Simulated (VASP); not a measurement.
# How SCF threshold and smearing change a VASP run on LaSiGeOs2, part 3 of 5

How sensitive are energy, pressure and forces of LaSiGeOs2 to the SCF threshold and smearing? The atoms are off their equilibrium sites, so that forces can be compared too. The series runs use PBEsol, on a cell relaxed with PBE. The cell is invented: it takes the structure of a Materials Project entry for CeSiGePd2 (space group 107 there), with some of its atoms replaced by other elements, volume scaled by an estimate. It may not be a known or stable phase.

VASP 6.6.1, plane waves and PAW; the level of theory is named at each step.

Still holding for the runs below: This run has no spin polarisation. Its electron count is odd, so without a moment it is a metal by construction. The k-mesh is coarse for a metal.

So far. Step 5 (SCF threshold: EDIFF = 0.001): Against the run before the energy moves by -0.07 meV an atom and the pressure by -0.79 GPa, after 11 cycles in 59 s. Step 6 (SCF threshold: EDIFF = 1E-04): Against the run before the energy moves by -0.03 meV an atom while the pressure stays within 0.01 GPa, after 12 cycles in 67 s.

### 7. SCF threshold: EDIFF = 1E-05

Level of this step: PBEsol; plane waves and PAW (Os, La, Ge_d, Si); invented cell (VASP).

File INCAR:

```
SYSTEM = LaSiGeOs2
PREC = Accurate
ENCUT = 410
EDIFF = 1E-05
NELM = 100
ISMEAR = -1
SIGMA = 0.05
LREAL = .FALSE.
ALGO = Normal
GGA = PS
NBANDS = 28
LORBIT = 11
LWAVE = .FALSE.
LCHARG = .FALSE.
KPAR = 2
ISIF = 2
```

File POSCAR:

```
LaSiGeOs2
1.0
   -2.1344251828      2.1344251828      5.0878916464
    2.1344251828     -2.1344251828      5.0878916464
    2.1344251828      2.1344251828     -5.0878916464
Os La Ge Si
2 1 1 1
Direct
    0.7549910000      0.2515410000      0.4941250000
    0.2533760000      0.7544280000      0.5054830000
    0.0018320000      0.0089160000      0.0106990000
    0.6221120000      0.6268020000     -0.0019510000
    0.3476860000      0.3596940000     -0.0099280000
```

File KPOINTS:

```
Automatic mesh
0
Gamma
6 6 7
0 0 0
```

Potentials, in the order of the species: Os, La, Ge_d and Si (PBE family, release 64).

Run with:

```sh
> mpirun -np 2 vasp_std
```

Output:

```text
[... set-up lines as in an earlier step ...]
 entering main loop
       N       E                     dE             d eps       ncg     rms          rms(c)
[... 11 cycles as in an earlier step ...]
DAV:  12    -0.433157785674E+02    0.40562E-04   -0.74448E-04 12440   0.173E-01    0.496E-02
DAV:  13    -0.433158095535E+02   -0.30986E-04   -0.15879E-04 13168   0.605E-02    0.255E-02
DAV:  14    -0.433158283337E+02   -0.18780E-04   -0.73819E-05  9936   0.455E-02    0.110E-02
DAV:  15    -0.433158308206E+02   -0.24869E-05   -0.97964E-06  6284   0.284E-02
   1 F= -.43315831E+02 E0= -.43304784E+02  d E =-.220933E-01
```

It took 82 s on 2 MPI ranks of Intel Xeon 6975P-C (Granite Rapids), shared host; peak memory 0.91 GiB; 2.7 min of CPU time.

From OUTCAR (step 7):

```text
  Total       -3.5527106     -2.4461999     -2.5265395      0.0453652      0.1952526      0.3419799
  in kB      -61.3918462    -42.2710280    -43.6593194      0.7839231      3.3740202      5.9095092
  external PRESSURE =     -49.1073979 kB  Pullay stress =       0.0000000 kB

 POSITION                                       TOTAL-FORCE (eV/Angst)
 -----------------------------------------------------------------------------------
     -0.01990      2.12925      2.60707         0.370719     -0.464722     -0.523155
      2.14837      0.00946      2.55575        -0.208057     -0.295956      0.041024
      0.03796      0.00772      0.00025        -0.168673     -0.143885     -0.031967
      2.14027      2.12025      1.27637        -0.145484      0.249868      0.385161
      2.13886      2.08760     -1.43831         0.151495      0.654695      0.128936
 -----------------------------------------------------------------------------------
    total drift:                               -0.000300      0.000199      0.000057

  FREE ENERGIE OF THE ION-ELECTRON SYSTEM (eV)
  ---------------------------------------------------
  free  energy   TOTEN  =       -43.3158308206 eV

  energy  without entropy=      -43.2937374774  energy(sigma->0) =      -43.30478415

[... 2 parts as in an earlier step ...]

[... 1 further part left out ...]
[key lines of the parts left out:]
E-fermi :   8.2865
```

Against the run before the energy moves by -0.01 meV an atom and the pressure by +0.05 GPa, after 15 cycles in 82 s.

### 8. SCF threshold: EDIFF = 1E-06

INCAR, as its differences from that of step 7:

```diff
@@ -3,3 +3,3 @@
 ENCUT = 410
-EDIFF = 1E-05
+EDIFF = 1E-06
 NELM = 100
```

POSCAR is that of step 7.

KPOINTS is that of step 7.

Run with:

```sh
> mpirun -np 2 vasp_std
```

Output:

```text
[... set-up lines as in an earlier step ...]
 entering main loop
       N       E                     dE             d eps       ncg     rms          rms(c)
[... 12 cycles as in an earlier step ...]
DAV:  13    -0.433158096091E+02   -0.31042E-04   -0.15934E-04 13352   0.605E-02    0.255E-02
DAV:  14    -0.433158287902E+02   -0.19181E-04   -0.77821E-05 11920   0.450E-02    0.112E-02
DAV:  15    -0.433158321256E+02   -0.33353E-05   -0.17754E-05 13708   0.247E-02    0.804E-03
DAV:  16    -0.433158342850E+02   -0.21594E-05   -0.12346E-05  9648   0.157E-02    0.224E-03
DAV:  17    -0.433158343959E+02   -0.11089E-06   -0.19184E-06  8244   0.871E-03
   1 F= -.43315834E+02 E0= -.43304788E+02  d E =-.220937E-01
```

Run time: 95 s. Hardware: 2 MPI ranks; peak memory 0.92 GiB.

OUTCAR, selected parts (step 8):

```text
  Total       -3.5503153     -2.4435159     -2.5233302      0.0452821      0.1951422      0.3420063
  in kB      -61.3504552    -42.2246470    -43.6038614      0.7824872      3.3721127      5.9099650
  external PRESSURE =     -49.0596545 kB  Pullay stress =       0.0000000 kB

 POSITION                                       TOTAL-FORCE (eV/Angst)
 -----------------------------------------------------------------------------------
     -0.01990      2.12925      2.60707         0.370577     -0.464556     -0.523422
      2.14837      0.00946      2.55575        -0.207994     -0.295962      0.040721
      0.03796      0.00772      0.00025        -0.168554     -0.143863     -0.031563
      2.14027      2.12025      1.27637        -0.145466      0.249785      0.385831
      2.13886      2.08760     -1.43831         0.151436      0.654596      0.128433
 -----------------------------------------------------------------------------------
    total drift:                               -0.000202      0.000288      0.000460

  FREE ENERGIE OF THE ION-ELECTRON SYSTEM (eV)
  ---------------------------------------------------
  free  energy   TOTEN  =       -43.3158343959 eV

  energy  without entropy=      -43.2937407065  energy(sigma->0) =      -43.30478755

[... 2 parts as in an earlier step ...]

[... 1 further part left out ...]
[key lines of the parts left out:]
E-fermi :   8.2865
```

Against the run before the energy stays within 0.01 meV an atom and the pressure within 0.01 GPa, after 17 cycles in 95 s.

### 9. SCF threshold: EDIFF = 1E-08

INCAR, as its differences from that of step 8:

```diff
@@ -3,3 +3,3 @@
 ENCUT = 410
-EDIFF = 1E-06
+EDIFF = 1E-08
 NELM = 100
```

POSCAR is that of step 8.

KPOINTS is that of step 8.

Run with:

```sh
> mpirun -np 2 vasp_std
```

Output:

```text
[... set-up lines as in an earlier step ...]
 entering main loop
       N       E                     dE             d eps       ncg     rms          rms(c)
[... 14 cycles as in an earlier step ...]
DAV:  15    -0.433158321444E+02   -0.33542E-05   -0.17939E-05 14236   0.247E-02    0.809E-03
DAV:  16    -0.433158342876E+02   -0.21432E-05   -0.11756E-05 10064   0.152E-02    0.237E-03
DAV:  17    -0.433158344891E+02   -0.20149E-06   -0.29177E-06 14212   0.858E-03    0.169E-03
DAV:  18    -0.433158344793E+02    0.97798E-08   -0.50652E-07 10256   0.343E-03    0.902E-04
DAV:  19    -0.433158344838E+02   -0.44947E-08   -0.87238E-08 10984   0.194E-03
   1 F= -.43315834E+02 E0= -.43304788E+02  d E =-.220938E-01
```

Wall time 1.8 min (2 MPI ranks); peak memory 0.91 GiB.

From OUTCAR (step 9):

```text
  Total       -3.5498299     -2.4429829     -2.5231997      0.0452978      0.1951569      0.3420070
  in kB      -61.3420666    -42.2154377    -43.6016057      0.7827586      3.3723669      5.9099775
  external PRESSURE =     -49.0530367 kB  Pullay stress =       0.0000000 kB

 POSITION                                       TOTAL-FORCE (eV/Angst)
 -----------------------------------------------------------------------------------
     -0.01990      2.12925      2.60707         0.370604     -0.464588     -0.523416
      2.14837      0.00946      2.55575        -0.208013     -0.295958      0.040745
      0.03796      0.00772      0.00025        -0.168564     -0.143877     -0.031644
      2.14027      2.12025      1.27637        -0.145479      0.249801      0.385796
      2.13886      2.08760     -1.43831         0.151451      0.654622      0.128519
 -----------------------------------------------------------------------------------
    total drift:                               -0.000208      0.000276      0.000365

  FREE ENERGIE OF THE ION-ELECTRON SYSTEM (eV)
  ---------------------------------------------------
  free  energy   TOTEN  =       -43.3158344838 eV

  energy  without entropy=      -43.2937406398  energy(sigma->0) =      -43.30478756

[... 2 parts as in an earlier step ...]

[... 1 further part left out ...]
[key lines of the parts left out:]
E-fermi :   8.2865
```

Against the run before the energy stays within 0.01 meV an atom and the pressure within 0.01 GPa, after 19 cycles in 1.8 min.

### 10. The SCF threshold series as a table

This step: convergence of PBEsol results with the threshold; plane waves and PAW; invented cell (VASP 6.6.1).

Derived from the runs above.

Differences are taken from the run with EDIFF = 1E-08. Results of the series, by row:

```csv
setting,status,energy less the reference (meV/atom),pressure (GPa),largest force difference (meV/Å),SCF cycles,wall time (s)
EDIFF = 0.01,converged,0.1071,-4.173,14.77,10,53
EDIFF = 0.001,converged,0.03839,-4.961,18.01,11,59
EDIFF = 1E-04,converged,0.01137,-4.965,2.02,12,67
EDIFF = 1E-05,converged,6.82e-4,-4.911,0.635,15,82
EDIFF = 1E-06,converged,2.00e-6,-4.906,0.086,17,95
EDIFF = 1E-08,converged,0,-4.905,0,19,107
```

### 11. Smearing: ISMEAR = 0, SIGMA = 0.01

This step: PBEsol; plane waves and PAW (Os, La, Ge_d, Si); invented cell (VASP 6.6.1).

Smearing steadies the sum over the Fermi surface at the price of an entropy term.

INCAR, as its differences from that of step 9:

```diff
@@ -3,6 +3,6 @@
 ENCUT = 410
-EDIFF = 1E-08
+EDIFF = 1E-06
 NELM = 100
-ISMEAR = -1
-SIGMA = 0.05
+ISMEAR = 0
+SIGMA = 0.01
 LREAL = .FALSE.
```

POSCAR is that of step 9.

KPOINTS is that of step 9.

Run with:

```sh
> mpirun -np 2 vasp_std
```

Output:

```text
[... set-up lines as in an earlier step ...]
 entering main loop
       N       E                     dE             d eps       ncg     rms          rms(c)
DAV:   1     0.364729358216E+03    0.36473E+03   -0.16253E+04  7892   0.250E+03
DAV:   2     0.415487662146E+02   -0.32318E+03   -0.30582E+03  8064   0.543E+02
DAV:   3    -0.346923265740E+02   -0.76241E+02   -0.72586E+02  9220   0.197E+02
DAV:   4    -0.446152459169E+02   -0.99229E+01   -0.94488E+01 13016   0.666E+01
DAV:   5    -0.453085567063E+02   -0.69331E+00   -0.65758E+00 11296   0.140E+01    0.215E+01
DAV:   6    -0.440321075505E+02    0.12764E+01   -0.21085E+01 13544   0.210E+01    0.576E+00
DAV:   7    -0.434218510528E+02    0.61026E+00   -0.54454E+00 12828   0.137E+01    0.605E+00
DAV:   8    -0.433160490981E+02    0.10580E+00   -0.49520E-01 10904   0.424E+00    0.113E+00
DAV:   9    -0.433049412612E+02    0.11108E-01   -0.13203E-01 13956   0.249E+00    0.346E-01
DAV:  10    -0.433043101378E+02    0.63112E-03   -0.10832E-02 10368   0.656E-01    0.233E-01
DAV:  11    -0.433043523593E+02   -0.42221E-04   -0.43641E-03 13900   0.418E-01    0.118E-01
DAV:  12    -0.433042498763E+02    0.10248E-03   -0.10256E-03 12936   0.197E-01    0.514E-02
DAV:  13    -0.433042796874E+02   -0.29811E-04   -0.15821E-04 12612   0.638E-02    0.276E-02
DAV:  14    -0.433043004598E+02   -0.20772E-04   -0.88394E-05 12168   0.473E-02    0.112E-02
DAV:  15    -0.433043039736E+02   -0.35139E-05   -0.18533E-05 13924   0.246E-02    0.816E-03
DAV:  16    -0.433043061614E+02   -0.21878E-05   -0.11313E-05 10244   0.150E-02    0.279E-03
DAV:  17    -0.433043063198E+02   -0.15839E-06   -0.27255E-06  8832   0.931E-03
   1 F= -.43304306E+02 E0= -.43304205E+02  d E =-.201703E-03
```

Wall time 1.7 min (2 MPI ranks); peak memory 0.91 GiB.

OUTCAR, selected parts (step 11):

```text
   NELECT =      45.0000    total number of electrons

 E-fermi :   8.2710

 k-point     1 :       0.0000    0.0000    0.0000
  band No.  band energies     occupation
    ...
     19       6.9964      2.00000
     20       7.6020      2.00000
     21       7.7837      2.00000
     22       7.8250      2.00000
     23       7.9192      2.00000
     24       8.5008      0.00000
     25      10.1595      0.00000
     26      10.2533      0.00000
     27      10.3041      0.00000
     28      10.9415      0.00000

  Total       -3.5221969     -2.4513891     -2.5653799      0.0393455      0.2243019      0.3524292
  in kB      -60.8645608    -42.3606981    -44.3304929      0.6799014      3.8760004      6.0900766
  external PRESSURE =     -49.1852506 kB  Pullay stress =       0.0000000 kB

 POSITION                                       TOTAL-FORCE (eV/Angst)
 -----------------------------------------------------------------------------------
     -0.01990      2.12925      2.60707         0.365332     -0.469749     -0.523402
      2.14837      0.00946      2.55575        -0.196249     -0.287772      0.047454
      0.03796      0.00772      0.00025        -0.168724     -0.146227     -0.028436
      2.14027      2.12025      1.27637        -0.150653      0.246082      0.392394
      2.13886      2.08760     -1.43831         0.150294      0.657666      0.111991
 -----------------------------------------------------------------------------------
    total drift:                               -0.000216      0.000301      0.000408

  FREE ENERGIE OF THE ION-ELECTRON SYSTEM (eV)
  ---------------------------------------------------
  free  energy   TOTEN  =       -43.3043063198 eV

  energy  without entropy=      -43.3041046164  energy(sigma->0) =      -43.30420547

[... 8 parts as in an earlier step ...]

[... 9 further parts left out ...]
```

This step gave:

* electronic steps: 17
* free energy (TOTEN): -43.30 eV
* Fermi energy: 8.271 eV
* pressure: -4.919 GPa

The series starts at -8.6608 eV an atom and -4.92 GPa, after 17 cycles in 1.7 min. The entropy term T·S comes to 0.04 meV an atom in size.

### 12. Smearing: ISMEAR = 0, SIGMA = 0.05

INCAR, as its differences from that of step 11:

```diff
@@ -6,3 +6,3 @@
 ISMEAR = 0
-SIGMA = 0.01
+SIGMA = 0.05
 LREAL = .FALSE.
```

POSCAR is that of step 11.

KPOINTS is that of step 11.

Run with:

```sh
> mpirun -np 2 vasp_std
```

Output:

```text
[... set-up lines as in an earlier step ...]
 entering main loop
       N       E                     dE             d eps       ncg     rms          rms(c)
DAV:   1     0.364728111775E+03    0.36473E+03   -0.16253E+04  7892   0.250E+03
DAV:   2     0.415448812854E+02   -0.32318E+03   -0.30583E+03  8064   0.543E+02
DAV:   3    -0.346937050591E+02   -0.76239E+02   -0.72579E+02  9220   0.197E+02
DAV:   4    -0.446168344530E+02   -0.99231E+01   -0.94365E+01 13016   0.666E+01
[...]
DAV:  15    -0.433062731319E+02   -0.34757E-05   -0.18527E-05 13940   0.247E-02    0.838E-03
DAV:  16    -0.433062754268E+02   -0.22949E-05   -0.13871E-05  9844   0.168E-02    0.222E-03
DAV:  17    -0.433062755331E+02   -0.10628E-06   -0.20355E-06  8392   0.890E-03
   1 F= -.43306276E+02 E0= -.43304397E+02  d E =-.375709E-02
```

It took 1.8 min on 2 MPI ranks; peak memory 0.91 GiB; 3.6 min of CPU time.

OUTCAR, selected parts (step 12):

```text
  Total       -3.5396542     -2.4509550     -2.5461171      0.0422786      0.2060432      0.3460274
  in kB      -61.1662288    -42.3531968    -43.9976253      0.7305869      3.5604845      5.9794520
  external PRESSURE =     -49.1723503 kB  Pullay stress =       0.0000000 kB

 POSITION                                       TOTAL-FORCE (eV/Angst)
 -----------------------------------------------------------------------------------
     -0.01990      2.12925      2.60707         0.368316     -0.468127     -0.524942
      2.14837      0.00946      2.55575        -0.202555     -0.291283      0.045009
      0.03796      0.00772      0.00025        -0.168784     -0.145385     -0.030388
      2.14027      2.12025      1.27637        -0.148632      0.247295      0.388230
      2.13886      2.08760     -1.43831         0.151656      0.657500      0.122092
 -----------------------------------------------------------------------------------
    total drift:                               -0.000201      0.000295      0.000447

  FREE ENERGIE OF THE ION-ELECTRON SYSTEM (eV)
  ---------------------------------------------------
  free  energy   TOTEN  =       -43.3062755331 eV

  energy  without entropy=      -43.3025184398  energy(sigma->0) =      -43.30439699

[... 2 parts as in an earlier step ...]

[... 1 further part left out ...]
[key lines of the parts left out:]
E-fermi :   8.2775
```

Against the run before the energy at zero width moves by -0.04 meV an atom while the pressure stays within 0.01 GPa, after 17 cycles in 1.8 min. The entropy term T·S comes to 0.75 meV an atom in size.

### 13. Smearing: ISMEAR = 0, SIGMA = 0.1

INCAR, as its differences from that of step 12:

```diff
@@ -6,3 +6,3 @@
 ISMEAR = 0
-SIGMA = 0.05
+SIGMA = 0.1
 LREAL = .FALSE.
```

POSCAR is that of step 12.

KPOINTS is that of step 12.

Run with:

```sh
> mpirun -np 2 vasp_std
```

Output:

```text
[... set-up lines as in an earlier step ...]
 entering main loop
       N       E                     dE             d eps       ncg     rms          rms(c)
DAV:   1     0.364724483728E+03    0.36472E+03   -0.16253E+04  7892   0.250E+03
DAV:   2     0.415349170877E+02   -0.32319E+03   -0.30584E+03  8064   0.543E+02
DAV:   3    -0.346981369568E+02   -0.76233E+02   -0.72580E+02  9220   0.197E+02
DAV:   4    -0.446225620236E+02   -0.99244E+01   -0.94286E+01 13016   0.666E+01
[...]
DAV:  15    -0.433115238653E+02   -0.34604E-05   -0.18004E-05 13708   0.245E-02    0.803E-03
DAV:  16    -0.433115260091E+02   -0.21438E-05   -0.12908E-05  9808   0.161E-02    0.212E-03
DAV:  17    -0.433115260970E+02   -0.87914E-07   -0.18005E-06  8044   0.868E-03
   1 F= -.43311526E+02 E0= -.43304799E+02  d E =-.134547E-01
```

Wall time 1.9 min (2 MPI ranks); peak memory 0.91 GiB; 3.7 min of CPU time.

OUTCAR, selected parts (step 13):

```text
  Total       -3.5539156     -2.4491671     -2.5279053      0.0464407      0.1957681      0.3406600
  in kB      -61.4126695    -42.3223022    -43.6829202      0.8025081      3.3829289      5.8867011
  external PRESSURE =     -49.1392973 kB  Pullay stress =       0.0000000 kB

 POSITION                                       TOTAL-FORCE (eV/Angst)
 -----------------------------------------------------------------------------------
     -0.01990      2.12925      2.60707         0.370503     -0.465039     -0.523639
      2.14837      0.00946      2.55575        -0.207324     -0.295426      0.041702
      0.03796      0.00772      0.00025        -0.168824     -0.144177     -0.031213
      2.14027      2.12025      1.27637        -0.145723      0.249348      0.386683
      2.13886      2.08760     -1.43831         0.151367      0.655294      0.126467
 -----------------------------------------------------------------------------------
    total drift:                               -0.000199      0.000294      0.000454

  FREE ENERGIE OF THE ION-ELECTRON SYSTEM (eV)
  ---------------------------------------------------
  free  energy   TOTEN  =       -43.3115260970 eV

  energy  without entropy=      -43.2980713999  energy(sigma->0) =      -43.30479875

[... 2 parts as in an earlier step ...]

[... 1 further part left out ...]
[key lines of the parts left out:]
E-fermi :   8.2851
```

Against the run before the energy at zero width moves by -0.08 meV an atom while the pressure stays within 0.01 GPa, after 17 cycles in 1.9 min. The entropy term T·S comes to 2.69 meV an atom in size.

[end of part 3 of 5]

[Lines on the potential files, build, host, timing and source positions are cut from VASP's logs without a mark.]

[Logs are printed without paths, hosts, clocks, repeated set-up lines and the standing remarks that a program may print on its own settings, such as how far it seeks lower states.]

[Hosts, paths, dates, database ids (printed as entryN), source tags and the programs' standing remarks are cut or masked in the printed files.]

[A measured line is paired with the nearest computed mode of its activity, which favours agreement.]

[In band tables of VASP the shares of atoms and orbitals are scaled to a sum of 1 inside the atoms' spheres.]
